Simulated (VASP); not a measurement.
# GdPd3 with r2SCAN + rVV10 + U: from relaxation to properties, part 17 of 23

Aim: relax GdPd3 with r2SCAN + rVV10 + U, compute its properties on that cell and hold them against experiment. The start is a cell from a database of measured crystal structures.

VASP 6.6.1, plane waves and PAW; the level of theory is named at each step.

Still holding for the runs below: The magnetic order is the lowest of the few collinear ones that converged above; longer or canted patterns were not tried. The cell is doubled for it, so bands and modes from the zone boundary of the chemical cell fold onto Γ and the labels are those of the larger cell.

So far. Step 9 (Single point with fields (r2SCAN + rVV10 + U)): In this run the pressure is 0.05 GPa, small enough to go on. Step 10 (Band structure (r2SCAN + rVV10 + U)): There is no gap at this level.

The database entry behind the starting cell differs from later determinations by our own check (about 0.3 % short), so it need not match the best structure at ambient conditions.

## (11) Density of states (r2SCAN + rVV10 + U) (continued)

Level of this step: r2SCAN with rVV10, DFT+U (Gd f 5 eV), spin-polarised from an antiferromagnetic start; plane waves and PAW (Gd, Pd) (VASP).

OUTCAR, selected parts (step 11):

```text
   k-points           NKPTS =     47   k-points in BZ     NKDIM =     47   number of bands    NBANDS=     75

   NELECT =      96.0000    total number of electrons

atom =   1  type =  1  l = 3

 onsite density matrix

spin component  1

  0.9918  0.0000 -0.0001 -0.0000 -0.0000  0.0000 -0.0000
  0.0000  0.9927 -0.0000 -0.0000  0.0000 -0.0000  0.0000
 -0.0001 -0.0000  0.9918 -0.0000 -0.0000 -0.0000 -0.0000
 -0.0000 -0.0000 -0.0000  0.9917 -0.0000  0.0000 -0.0000
 -0.0000  0.0000 -0.0000 -0.0000  0.9918  0.0000  0.0001
  0.0000 -0.0000 -0.0000  0.0000  0.0000  0.9919  0.0000
 -0.0000  0.0000 -0.0000 -0.0000  0.0001  0.0000  0.9918

spin component  2

  0.0053 -0.0000 -0.0013 -0.0000 -0.0000 -0.0000 -0.0000
 -0.0000  0.0058  0.0000 -0.0000  0.0000 -0.0000  0.0000
 -0.0013  0.0000  0.0060 -0.0000  0.0000 -0.0000  0.0000
 -0.0000 -0.0000 -0.0000  0.0043 -0.0000  0.0000 -0.0000
 -0.0000  0.0000  0.0000 -0.0000  0.0060 -0.0000  0.0013
 -0.0000 -0.0000 -0.0000  0.0000 -0.0000  0.0070  0.0000
 -0.0000  0.0000  0.0000 -0.0000  0.0013  0.0000  0.0053

 occupancies and eigenvectors

  o =  0.0043  v =  0.0000  0.0000  0.0000  0.0000  0.0000  0.0000  0.0000 -0.0001 -0.0000 -0.0001 -1.0000 -0.0007  0.0000  0.0009      0.0000  0.0000  0.0000  0.0000  0.0000  0.0000  0.0000  0.0000  0.0000  0.0000  0.0000  0.0000  0.0000  0.0000
  o =  0.0043  v =  0.0000  0.0000  0.0000  0.0000  0.0000  0.0000  0.0000 -0.0002 -0.0000 -0.0002  0.0012 -0.6124  0.0000  0.7906      0.0000  0.0000  0.0000  0.0000  0.0000  0.0000  0.0000  0.0000  0.0000  0.0000  0.0000  0.0000  0.0000  0.0000
  o =  0.0043  v =  0.0000  0.0000  0.0000  0.0000  0.0000  0.0000  0.0000  0.7906  0.0000  0.6124 -0.0001 -0.0002  0.0000  0.0002      0.0000  0.0000  0.0000  0.0000  0.0000  0.0000  0.0000  0.0000  0.0000  0.0000  0.0000  0.0000  0.0000  0.0000
  o =  0.0058  v =  0.0000  0.0000  0.0000  0.0000  0.0000  0.0000  0.0000 -0.0000  1.0000  0.0000 -0.0000 -0.0000  0.0000 -0.0000      0.0000  0.0000  0.0000  0.0000  0.0000  0.0000  0.0000  0.0000  0.0000  0.0000  0.0000  0.0000  0.0000  0.0000
  o =  0.0070  v =  0.0000  0.0000  0.0000  0.0000  0.0000  0.0000  0.0000  0.0000 -0.0000 -0.0000  0.0000  0.0000  1.0000  0.0000      0.0000  0.0000  0.0000  0.0000  0.0000  0.0000  0.0000  0.0000  0.0000  0.0000  0.0000  0.0000  0.0000  0.0000
  o =  0.0070  v =  0.0000  0.0000  0.0000  0.0000  0.0000  0.0000  0.0000 -0.0002 -0.0000  0.0003  0.0000 -0.7906  0.0000 -0.6124      0.0000  0.0000  0.0000  0.0000  0.0000  0.0000  0.0000  0.0000  0.0000  0.0000  0.0000  0.0000  0.0000  0.0000
  o =  0.0070  v =  0.0000  0.0000  0.0000  0.0000  0.0000  0.0000  0.0000  0.6124  0.0000 -0.7906 -0.0000 -0.0003 -0.0000 -0.0002      0.0000  0.0000  0.0000  0.0000  0.0000  0.0000  0.0000  0.0000  0.0000  0.0000  0.0000  0.0000  0.0000  0.0000
  o =  0.9917  v =  0.0000 -0.0000  0.0000 -0.0082 -0.6124 -0.0000  0.7905  0.0000  0.0000  0.0000  0.0000  0.0000  0.0000  0.0000      0.0000  0.0000  0.0000  0.0000  0.0000  0.0000  0.0000  0.0000  0.0000  0.0000  0.0000  0.0000  0.0000  0.0000
  o =  0.9917  v = -0.7906  0.0000 -0.6124 -0.0000 -0.0000  0.0000 -0.0000  0.0000  0.0000  0.0000  0.0000  0.0000  0.0000  0.0000      0.0000  0.0000  0.0000  0.0000  0.0000  0.0000  0.0000  0.0000  0.0000  0.0000  0.0000  0.0000  0.0000  0.0000
  o =  0.9917  v =  0.0000 -0.0000 -0.0000  1.0000 -0.0050 -0.0000  0.0065  0.0000  0.0000  0.0000  0.0000  0.0000  0.0000  0.0000      0.0000  0.0000  0.0000  0.0000  0.0000  0.0000  0.0000  0.0000  0.0000  0.0000  0.0000  0.0000  0.0000  0.0000
  o =  0.9919  v =  0.0000 -0.0000 -0.0000 -0.0000  0.0120 -0.9999  0.0093  0.0000  0.0000  0.0000  0.0000  0.0000  0.0000  0.0000      0.0000  0.0000  0.0000  0.0000  0.0000  0.0000  0.0000  0.0000  0.0000  0.0000  0.0000  0.0000  0.0000  0.0000
[...]
o =  0.9917  v =  0.0000  0.0000  0.0000  0.0000  0.0000  0.0000  0.0000  0.7906  0.0000  0.6124  0.0000 -0.0001 -0.0000  0.0001      0.0000  0.0000  0.0000  0.0000  0.0000  0.0000  0.0000  0.0000  0.0000  0.0000  0.0000  0.0000  0.0000  0.0000
  o =  0.9917  v =  0.0000  0.0000  0.0000  0.0000  0.0000  0.0000  0.0000 -0.0001 -0.0000 -0.0001 -0.0037 -0.6124  0.0000  0.7906      0.0000  0.0000  0.0000  0.0000  0.0000  0.0000  0.0000  0.0000  0.0000  0.0000  0.0000  0.0000  0.0000  0.0000
  o =  0.9917  v =  0.0000  0.0000  0.0000  0.0000  0.0000  0.0000  0.0000  0.0000  0.0000  0.0000 -1.0000  0.0022 -0.0000 -0.0029      0.0000  0.0000  0.0000  0.0000  0.0000  0.0000  0.0000  0.0000  0.0000  0.0000  0.0000  0.0000  0.0000  0.0000
  o =  0.9919  v =  0.0000  0.0000  0.0000  0.0000  0.0000  0.0000  0.0000 -0.0000  0.0000  0.0000 -0.0000 -0.0155  0.9998 -0.0120      0.0000  0.0000  0.0000  0.0000  0.0000  0.0000  0.0000  0.0000  0.0000  0.0000  0.0000  0.0000  0.0000  0.0000
  o =  0.9919  v =  0.0000  0.0000  0.0000  0.0000  0.0000  0.0000  0.0000 -0.6124  0.0000  0.7906 -0.0000  0.0001 -0.0000  0.0000      0.0000  0.0000  0.0000  0.0000  0.0000  0.0000  0.0000  0.0000  0.0000  0.0000  0.0000  0.0000  0.0000  0.0000
  o =  0.9919  v =  0.0000  0.0000  0.0000  0.0000  0.0000  0.0000  0.0000  0.0000  0.0000 -0.0001 -0.0000  0.7904  0.0196  0.6123      0.0000  0.0000  0.0000  0.0000  0.0000  0.0000  0.0000  0.0000  0.0000  0.0000  0.0000  0.0000  0.0000  0.0000
  o =  0.9927  v =  0.0000  0.0000  0.0000  0.0000  0.0000  0.0000  0.0000  0.0000  1.0000 -0.0000  0.0000 -0.0000 -0.0000  0.0000      0.0000  0.0000  0.0000  0.0000  0.0000  0.0000  0.0000  0.0000  0.0000  0.0000  0.0000  0.0000  0.0000  0.0000

 E-fermi :   7.5408

 spin component 1
 k-point     1 :       0.0000    0.0000    0.0000
  band No.  band energies     occupation
    ...
     42       7.1172      1.00000
     43       7.1172      1.00000
     44       7.4557      1.00000
     45       7.4557      1.00000
     46       7.4557      1.00000
     47       8.4326     -0.00059
     48       9.8616      0.00000
     49       9.8617      0.00000
     50       9.8617      0.00000
     51      10.3579      0.00000
    ...

 k-point     2 :       0.1000    0.0000    0.0000
  band No.  band energies     occupation
    ...
     42       6.9659      1.00000
     43       7.1210      1.00000
     44       7.3211      1.00000
     45       7.3211      1.00000
     46       7.4197      1.00000
     47       7.9910     -0.13846
     48       9.5909      0.00000
     49       9.8583      0.00000
     50       9.8583      0.00000
     51      10.3767      0.00000
    ...

  Total       -0.0482488     -0.0482488     -0.0482488      0.0000000     -0.0000000      0.0000000
  in kB       -0.5590933     -0.5590933     -0.5590933      0.0000000     -0.0000000      0.0000000
  external PRESSURE =      -0.5590933 kB  Pullay stress =       0.0000000 kB

 POSITION                                       TOTAL-FORCE (eV/Angst)
 -----------------------------------------------------------------------------------
      0.00000      0.00000      0.00000         0.000000     -0.000000      0.000000
      4.10419      0.00000      0.00000         0.000000     -0.000000      0.000000
      8.20838      2.05210      2.05210        -0.000000      0.000000      0.000000
      4.10419      2.05210      2.05210         0.000000      0.000000      0.000000
      2.05210      0.00000      2.05210        -0.000000     -0.000000      0.000000
      6.15629      0.00000      2.05210         0.000000     -0.000000     -0.000000
      2.05210      2.05210      0.00000         0.000000     -0.000000      0.000000
      6.15629      2.05210      0.00000        -0.000000     -0.000000      0.000000
 -----------------------------------------------------------------------------------
    total drift:                               -0.000000     -0.000000     -0.000000

  FREE ENERGIE OF THE ION-ELECTRON SYSTEM (eV)
  ---------------------------------------------------
  free  energy   TOTEN  =      -223.5514554228 eV

  energy  without entropy=     -223.5514554228  energy(sigma->0) =     -223.55145542

 magnetization (x)
# of ion       s       p       d       f       tot
--------------------------------------------------
    1        0.002  -0.125   0.085   6.899   6.861
    2       -0.002   0.125  -0.085  -6.899  -6.861
    3        0.000   0.000   0.000   0.000   0.000
    4        0.000   0.000   0.000   0.000   0.000
    5        0.000   0.000   0.000   0.000   0.000
    6        0.000   0.000   0.000   0.000   0.000
    7        0.000   0.000   0.000   0.000   0.000
    8        0.000   0.000   0.000   0.000   0.000
--------------------------------------------------
tot          0.000   0.000   0.000   0.000   0.000

[... 6 parts as in an earlier step ...]

[... 10 further parts left out ...]
```

With tetrahedra the forces and stress of a metal are not exact derivatives of the energy.

This step gave:

```
SCF cycles             : 22
irreducible k-points   : 47
free energy (TOTEN)    : -223.5515 eV
Fermi energy           : 7.541 eV
pressure               : -0.05591 GPa
DOS at the Fermi level : 2.278 states/eV/cell
```

The density of states has structure finer than the step of the table below, so its rows give means over 1 eV, whole bins alone (the curve runs from -12.0 to 2.71 eV). Peaks (eV: height): total -7.0: 144, -2.2: 33.0; Pd d -3.7: 15.6, -3.1: 17.0, -2.2: 28.9, -1.6: 17.7; Pd p -3.1: 0.701, -1.7: 0.739, -0.5: 0.717, 2.5: 2.23; Pd s -4.0: 1.74, -1.7: 0.731, 2.2: 2.39; Gd f -7.0: 141.

States under -12.0 eV and over 2.7 eV are left out; both spin channels agree and are summed. Density of states against energy, zero at the Fermi level; means over each step; values in states/eV/cell:

```tsv
energy (eV)	total	Pd d	Pd p	Pd s	Gd f
-8	0	0	0	0	0
-7	13.9	0.0856	0.00982	0.0110	13.7
-6	0.284	0.00331	0.00752	0.157	0
-5	1.97	0.720	0.0655	0.576	0.00348
-4	16.3	11.5	0.422	1.26	0.0631
-3	13.7	11.1	0.458	0.263	0.0489
-2	21.0	17.8	0.536	0.523	0.0804
-1	9.32	7.97	0.386	0.190	0.0241
0	4.25	2.56	0.574	0.197	0.0108
1	0.787	0.123	0.246	0.0677	0.00539
2	4.43	1.40	0.715	0.571	0.0177
```

The finer mesh and the other smearing move the Fermi level by +0.02 eV from the 7×7×7 run, a small shift, which tests the Fermi level alone. Of the states within 0.3 eV of the Fermi level, the largest shares in the PAW spheres are Pd d 45 %, Pd p 19 % and Pd s 6 %. The rest lies in smaller channels or between the spheres.

Wall times in the study that this comes from, which may hold more runs than are used here (VASP, r2SCAN+U+rVV10, spin-polarised, GdPd3, cutoff 450 eV), all on 8 MPI ranks of Intel Xeon 6975P-C (Granite Rapids), shared host:

| run | atoms | k-mesh | runs | wall time |
| --- | --- | --- | --- | --- |
| SCF | 4 | 6×6×6 | 1 | 52 s |
| SCF | 8 | 6×6×3 | 1 | 2.7 min |
| SCF | 8 | 6×6×6 | 2 | 4.2 to 5.2 min each |
| cell relaxation | 8 | 7×7×7 | 2 | 5.6 to 14 min each |
| SCF | 8 | 7×7×7 | 8 | 2.9 to 8.9 min each |
| SCF and bands | 8 | 7×7×7 | 1 | 17 min |
| SCF and DOS | 8 | 10×10×10 | 1 | 11 min |
| finite displacements | 8 | 7×7×7 | 1 | 44 min |

(Continued in part 18 of 23.)

[Lines on the potential files, build, host, timing and source positions are cut from VASP's logs without a mark.]

[Logs are printed without paths, hosts, clocks, repeated set-up lines and the standing remarks that a program may print on its own settings, such as how far it seeks lower states.]

[Hosts, paths, dates, database ids (printed as entryN), source tags and the programs' standing remarks are cut or masked in the printed files.]

[A measured line is paired with the nearest computed mode of its activity, which favours agreement.]

[In band tables of VASP the shares of atoms and orbitals are scaled to a sum of 1 inside the atoms' spheres.]
